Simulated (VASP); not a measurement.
# BePd (Pm-3m) in VASP: further runs

Runs on BePd. Level: r2SCAN. Tasks: single point.

Program: VASP 6.6.1. These are calculated values, not measurements. Logs are shortened: lines on timing, memory, paths and dates and some standing lists are left out, and cuts for length are marked.

## 1. The cell of the first run

The structure is cubic, space group Pm-3m (No. 221). The conventional cell has a = 2.855 Å, b = 2.855 Å, c = 2.855 Å, α = 90.00°, β = 90.00°, γ = 90.00°. Be (site symmetry m-3m) has 8 Pd at 2.47 Å as nearest neighbours. Around Pd (site symmetry m-3m) lie 8 Be at 2.47 Å.

## 2. Single point, r2SCAN (strain +0.015 along x and y, +0.015 along z, atoms carried along)

POSCAR reads:

```
BePd
1.0
    2.8551950000      0.0000000000      0.0000000000
    0.0000000000      2.8551950000      0.0000000000
    0.0000000000      0.0000000000      2.8551950000
Be Pd
1 1
Direct
    0.0000000000      0.0000000000      0.0000000000
    0.5000000000      0.5000000000      0.5000000000
```

INCAR.step1 reads:

```
SYSTEM = BePd
PREC     = Accurate       ! precision mode
ENCUT    = 520            ! plane-wave cutoff, eV
ISMEAR   = 0              ! smearing method
SIGMA    = 0.15           ! smearing width, eV
LREAL    = .False.        ! projectors in reciprocal space
LASPH    = .True.         ! aspherical terms in the spheres
NELM     = 60             ! most SCF steps
NBANDS   = 13             ! bands
GGA      = PE             ! functional
ALGO     = Normal         ! electronic algorithm
EDIFF    = 1E-4           ! SCF threshold, eV
LWAVE    = .True.         ! write WAVECAR
LCHARG   = .False.        ! write CHGCAR
```

INCAR.step2 reads:

```
SYSTEM = BePd
PREC     = Accurate       ! precision mode
ENCUT    = 520            ! plane-wave cutoff, eV
EDIFF    = 1E-6           ! SCF threshold, eV
ISMEAR   = 0              ! smearing method
SIGMA    = 0.15           ! smearing width, eV
LREAL    = .False.        ! projectors in reciprocal space
LASPH    = .True.         ! aspherical terms in the spheres
NELM     = 60             ! most SCF steps
ALGO     = Normal         ! electronic algorithm
ISIF     = 2              ! what is computed and relaxed
LWAVE    = .False.        ! write WAVECAR
LCHARG   = .False.        ! write CHGCAR
METAGGA  = R2SCAN         ! meta-GGA
LMIXTAU  = .True.       
NBANDS   = 13             ! bands
ISTART   = 1
```

KPOINTS reads:

```
Automatic mesh
0
Gamma
  16 16 16
  0 0 0
```

Potentials or basis: VASP PAW PBE potentials, release 64 (Be, Pd).

Run with:

```console
> cat potpaw_PBE.64/Be/POTCAR potpaw_PBE.64/Pd/POTCAR > POTCAR
> cp INCAR.step1 INCAR
> mpirun -np 1 vasp_std > vasp.out
> cp INCAR.step2 INCAR
> mpirun -np 1 vasp_std > vasp.out
```

OUTCAR:

```text
SYSTEM = BePd
   PREC = Accurate
   ENCUT = 520
   EDIFF = 1E-6
   ISMEAR = 0
   LREAL = .False.
   LASPH = .True.
   NELM = 60
   ISIF = 2
   METAGGA = R2SCAN
   ISTART = 1

 ion  position               nearest neighbor table
   1  0.000  0.000  0.000-   2 2.47   2 2.47   2 2.47   2 2.47   2 2.47   2 2.47   2 2.47   2 2.47

   2  0.500  0.500  0.500-   1 2.47   1 2.47   1 2.47   1 2.47   1 2.47   1 2.47   1 2.47   1 2.47

  LATTYP: Found a simple cubic cell.
 ALAT       =     2.8551950000

  Lattice vectors:

 A1 = (   2.8551950000,   0.0000000000,   0.0000000000)
 A2 = (   0.0000000000,   2.8551950000,   0.0000000000)
 A3 = (   0.0000000000,   0.0000000000,   2.8551950000)

Analysis of symmetry for initial positions (statically):
=====================================================================
 Subroutine PRICEL returns:
 Original cell was already a primitive cell.

 Routine SETGRP: Setting up the symmetry group for a
 simple cubic supercell.

 Subroutine GETGRP returns: Found 48 space group operations
 (whereof 48 operations were pure point group operations)
 out of a pool of 48 trial point group operations.

The static configuration has the point symmetry O_h .

Analysis of symmetry for dynamics (positions and initial velocities):
=====================================================================
 Subroutine PRICEL returns:
 Original cell was already a primitive cell.

 Routine SETGRP: Setting up the symmetry group for a
 simple cubic supercell.

 Subroutine GETGRP returns: Found 48 space group operations
 (whereof 48 operations were pure point group operations)
 out of a pool of 48 trial point group operations.

The dynamic configuration has the point symmetry O_h .

 Subroutine INISYM returns: Found 48 space group operations
 (whereof 48 operations are pure point group operations),
 and found     1 'primitive' translations

----------------------------------------------------------------------------------------

                                     Primitive cell

  volume of cell :      23.2759

  direct lattice vectors                    reciprocal lattice vectors
     2.855195000  0.000000000  0.000000000     0.350238775  0.000000000  0.000000000
     0.000000000  2.855195000  0.000000000     0.000000000  0.350238775  0.000000000
     0.000000000  0.000000000  2.855195000     0.000000000  0.000000000  0.350238775

  length of vectors
     2.855195000  2.855195000  2.855195000     0.350238775  0.350238775  0.350238775

  position of ions in fractional coordinates (direct lattice)
     0.000000000  0.000000000  0.000000000
     0.500000000  0.500000000  0.500000000

  ion indices of the primitive-cell ions
   primitive index   ion index
                 1           1
                 2           2

----------------------------------------------------------------------------------------

 KPOINTS: Automatic mesh

Automatic generation of k-mesh.
 Grid dimensions read from file:
 generate k-points for:   16   16   16

 Generating k-lattice:

  Cartesian coordinates                     Fractional coordinates (reciprocal lattice)
     0.021889923  0.000000000  0.000000000     0.062500000  0.000000000  0.000000000
     0.000000000  0.021889923  0.000000000     0.000000000  0.062500000  0.000000000
     0.000000000  0.000000000  0.021889923     0.000000000  0.000000000  0.062500000

  Length of vectors
     0.021889923  0.021889923  0.021889923

  Shift w.r.t. Gamma in fractional coordinates (k-lattice)
     0.000000000  0.000000000  0.000000000

 Subroutine IBZKPT returns following result:
 ===========================================

 Found    165 irreducible k-points:

 Following reciprocal coordinates:
            Coordinates               Weight
  0.000000  0.000000  0.000000      1.000000
  0.062500  0.000000  0.000000      6.000000
  0.125000  0.000000  0.000000      6.000000
  0.187500  0.000000  0.000000      6.000000
  0.250000  0.000000  0.000000      6.000000
  0.312500  0.000000  0.000000      6.000000
[... 16 lines left out ...]
  0.437500  0.125000  0.000000     24.000000
  0.500000  0.125000  0.000000     12.000000
 [... further k-points ...]
   k-points           NKPTS =    165   k-points in BZ     NKDIM =    165   number of bands    NBANDS=     13
   number of dos      NEDOS =    301   number of ions     NIONS =      2
   total plane-waves  NPLWV =  13824
   dimension x,y,z NGX =    24 NGY =   24 NGZ =   24
   dimension x,y,z NGXF=    48 NGYF=   48 NGZF=   48
   ions per type =               1   1
   NGX,Y,Z   is equivalent  to a cutoff of  13.97, 13.97, 13.97 a.u.
   NGXF,Y,Z  is equivalent  to a cutoff of  27.95, 27.95, 27.95 a.u.
 SYSTEM =  BePd
   PREC   = accura    normal or accurate (medium, high low for compatibility)
   ISTART =      1    job   : 0-new  1-cont  2-samecut
   ICHARG =      0    charge: 1-file 2-atom 10-const
   ISPIN  =      1    spin polarized calculation?
   LNONCOLLINEAR =      F non collinear calculations
   LSORBIT =      F    spin-orbit coupling
   LASPH  =      T    aspherical Exc in radial PAW
   ENCUT  =  520.0 eV  38.22 Ry    6.18 a.u.   5.31  5.31  5.31*2*pi/ulx,y,z
   NELM   =     60;   NELMIN=  2; NELMDL=  0     # of ELM steps
   EDIFF  = 0.1E-05   stopping-criterion for ELM
   LREAL  =      F    real-space projection
   EDIFFG = 0.1E-04   stopping-criterion for IOM
   NSW    =      0    number of steps for IOM
   IBRION =     -1    ionic relax: 0-MD 1-quasi-New 2-CG
   NFREE  =      0    steps in history (QN), initial steepest desc. (CG)
   ISIF   =      2    stress and relaxation
   ISYM   =      2    0-nonsym 1-usesym 2-fastsym
   POTIM  = 0.5000    time-step for ionic-motion
   TEBEG  =    0.0;   TEEND  =   0.0 temperature during run
   PSTRESS=    0.0 pullay stress
   NELECT =      12.0000    total number of electrons
   NUPDOWN=      -1.0000    fix difference up-down
   EMIN   =  10.00;   EMAX   =-10.00  energy-range for DOS
   EFERMI =   0.00;   METHOD = LEGACY
   ISMEAR =     0;   SIGMA  =   0.15  broadening in eV -4-tet -1-fermi 0-gaus
   EFERMI_NEDOS =   21; number of points for ismear=-14 and -15
   IALGO  =     38    algorithm
   IMIX   =      4    mixing-type and parameters
     AMIX     =   0.40;   BMIX     =  1.00
     AMIX_MAG =   1.60;   BMIX_MAG =  1.00
  volume/ion in A,a.u.               =      11.64        78.54
  Fermi-wavevector in a.u.,A,eV,Ry     =   1.312702  2.480647 23.445375  1.723186
  Thomas-Fermi vector in A             =   2.443076
   LORBIT       =      0    0 simple, 1 ext, 2 COOP (PROOUT), +10 PAW based schemes
   METAGGA = R2SCAN    functional components
   LHFCALC =     F    Hartree Fock is set to
   AEXX    =    0.0000 exact exchange contribution
   IVDW    =     0    specifies the selected vdW correction
   LEPSILON=     F    determine dielectric tensor
   LRPA    =     F    only Hartree local field effects (RPA)
 non-spin polarized calculation
 Gauss-broadening in eV      SIGMA  =   0.15
  energy-cutoff  :      520.00
  volume of cell :       23.28
 maximum number of plane-waves:       647
 NGX is ok and might be reduce to    24
   NGX = 11   NGY = 11   NGZ = 11

 number of electron      11.9999996 magnetization

 Free energy of the ion-electron system (eV)
  ---------------------------------------------------
  ext. energy  EPLUGINS =         0.00000000
  ---------------------------------------------------
  free energy    TOTEN  =       -28.44103235 eV

  energy without entropy =      -28.43151499  energy(sigma->0) =      -28.43627367

 E-fermi :   9.1801     XC(G=0): -13.1953

 val. band max:        9.1756680987   @ k =   0.5000   0.1875   0.1250
 cond. band min:       9.1871372717   @ k =   0.5000   0.2500   0.1250
 fundamental gap:      0.0114691730
 Fermi energy:         9.1801390262

 k-point     1 :       0.0000    0.0000    0.0000
  band No.  band energies     occupation
      1      -0.7222      2.00000
      2       3.6820      2.00000
      3       3.6820      2.00000
      4       6.8035      2.00000
      5       6.8035      2.00000
      6       6.8035      2.00000
      7      14.9950      0.00000
      8      14.9950      0.00000
      9      14.9950      0.00000
     10      23.6045      0.00000
     11      23.6045      0.00000
     12      26.4125      0.00000
     13      30.2672      0.00000

 k-point     2 :       0.0625    0.0000    0.0000
  band No.  band energies     occupation
      1      -0.6447      2.00000
      2       3.6995      2.00000
      3       3.7191      2.00000
      4       6.7319      2.00000
      5       6.7319      2.00000
      6       6.8086      2.00000
      7      14.6576      0.00000
      8      15.1382      0.00000
      9      15.1382      0.00000
     10      23.4954      0.00000
     11      23.9276      0.00000
     12      26.4813      0.00000
     13      30.2674      0.00000

 k-point     3 :       0.1250    0.0000    0.0000
  band No.  band energies     occupation
      1      -0.4167      2.00000
      2       3.7498      2.00000
      3       3.8245      2.00000
      4       6.5373      2.00000
      5       6.5373      2.00000
      6       6.8234      2.00000
      7      13.8093      0.00000
      8      15.5477      0.00000
      9      15.5477      0.00000
     10      23.1893      0.00000
     11      24.5918      0.00000
     12      26.8011      0.00000
     13      30.2697      0.00000

 k-point     4 :       0.1875    0.0000    0.0000
  band No.  band energies     occupation
      1      -0.0527      2.00000
      2       3.8264      2.00000
      3       3.9803      2.00000
      4       6.2680      2.00000
      5       6.2680      2.00000
      6       6.8455      2.00000
      7      12.7321      0.00000
      8      16.1748      0.00000
      9      16.1748      0.00000
     10      22.7444      0.00000
     11      25.0281      0.00000
     12      27.5227      0.00000
     13      30.2786      0.00000

 k-point     5 :       0.2500    0.0000    0.0000
  band No.  band energies     occupation
      1       0.4223      2.00000
      2       3.9188      2.00000
      3       4.1544      2.00000
      4       5.9773      2.00000
      5       5.9773      2.00000
      6       6.8718      2.00000
      7      11.6268      0.00000
      8      16.9629      0.00000
      9      16.9629      0.00000
     10      22.2385      0.00000
     11      25.1641      0.00000
     12      28.1257      0.00000
     13      28.8710      0.00000
[... 257 lines left out ...]
 k-point    22 :       0.3750    0.1250    0.0000
  band No.  band energies     occupation
      1       1.8094      2.00000
      2       4.0610      2.00000
      3       4.3255      2.00000
      4       5.5607      2.00000
      5       5.6723      2.00000
      6       6.7315      2.00000
      7       9.9529      0.00000
      8      17.2706      0.00000
      9      18.8679      0.00000
     10      21.9762      0.00000
     11      23.8586      0.00000
     12      26.2588      0.00000
     13      26.3111      0.00000

 k-point    23 :       0.4375    0.1250    0.0000
  band No.  band energies     occupation
      1       2.2970      2.00000
      2       3.8702      2.00000
      3       4.3401      2.00000
      4       5.4314      2.00000
      5       5.8110      2.00000
      6       6.7521      2.00000
      7       9.3365      0.14045
      8      17.9096      0.00000
      9      19.5035      0.00000
     10      21.6114      0.00000
     11      23.1829      0.00000
     12      25.3459      0.00000
     13      26.1866      0.00000

 k-point    24 :       0.5000    0.1250    0.0000
  band No.  band energies     occupation
      1       2.5231      2.00000
      2       3.7377      2.00000
      3       4.3531      2.00000
      4       5.3870      2.00000
      5       5.8808      2.00000
      6       6.7594      2.00000
      7       9.1090      1.49742
      8      18.1835      0.00000
      9      19.7666      0.00000
     10      21.4445      0.00000
     11      22.9305      0.00000
     12      24.9907      0.00000
     13      26.1498      0.00000

 [... further k-points ...]
[... 5 lines left out ...]
  --------------------------------------------------------------------------------------
  -------------------------------------------------------------------------------------
  Total       -1.0493580     -1.0493580     -1.0493580     -0.0000000     -0.0000000     -0.0000000
  in kB      -72.2315522    -72.2315522    -72.2315522     -0.0000000     -0.0000000     -0.0000000
  external PRESSURE =     -72.2315522 kB  Pullay stress =       0.0000000 kB

 VOLUME and BASIS-vectors are now :
 -----------------------------------------------------------------------------
  energy-cutoff  :      520.00
  volume of cell :       23.28
      direct lattice vectors                 reciprocal lattice vectors
     2.855195000  0.000000000  0.000000000     0.350238775  0.000000000  0.000000000
     0.000000000  2.855195000  0.000000000     0.000000000  0.350238775  0.000000000
     0.000000000  0.000000000  2.855195000     0.000000000  0.000000000  0.350238775

 POSITION                                       TOTAL-FORCE (eV/Angst)
 -----------------------------------------------------------------------------------
      0.00000      0.00000      0.00000         0.000000      0.000000      0.000000
      1.42760      1.42760      1.42760         0.000000      0.000000      0.000000
 -----------------------------------------------------------------------------------
    total drift:                                0.000000     -0.000000     -0.000000

  FREE ENERGIE OF THE ION-ELECTRON SYSTEM (eV)
  ---------------------------------------------------
  free  energy   TOTEN  =       -28.4410323489 eV

  energy  without entropy=      -28.4315149866  energy(sigma->0) =      -28.43627367
```

Run time: 44 s. Hardware: 1 thread of Intel Xeon 6975P-C (Granite Rapids), shared host; peak memory 0.18 GiB.

What came out:

- Free energy: -28.4410 eV
- Pressure: -7.2 GPa
- Band gap on the k mesh: none (metal or under the smearing width)

Caveat: the PAW data sets were made with another functional, which shifts forces and pressure a little.

[end of part 1 of 2]
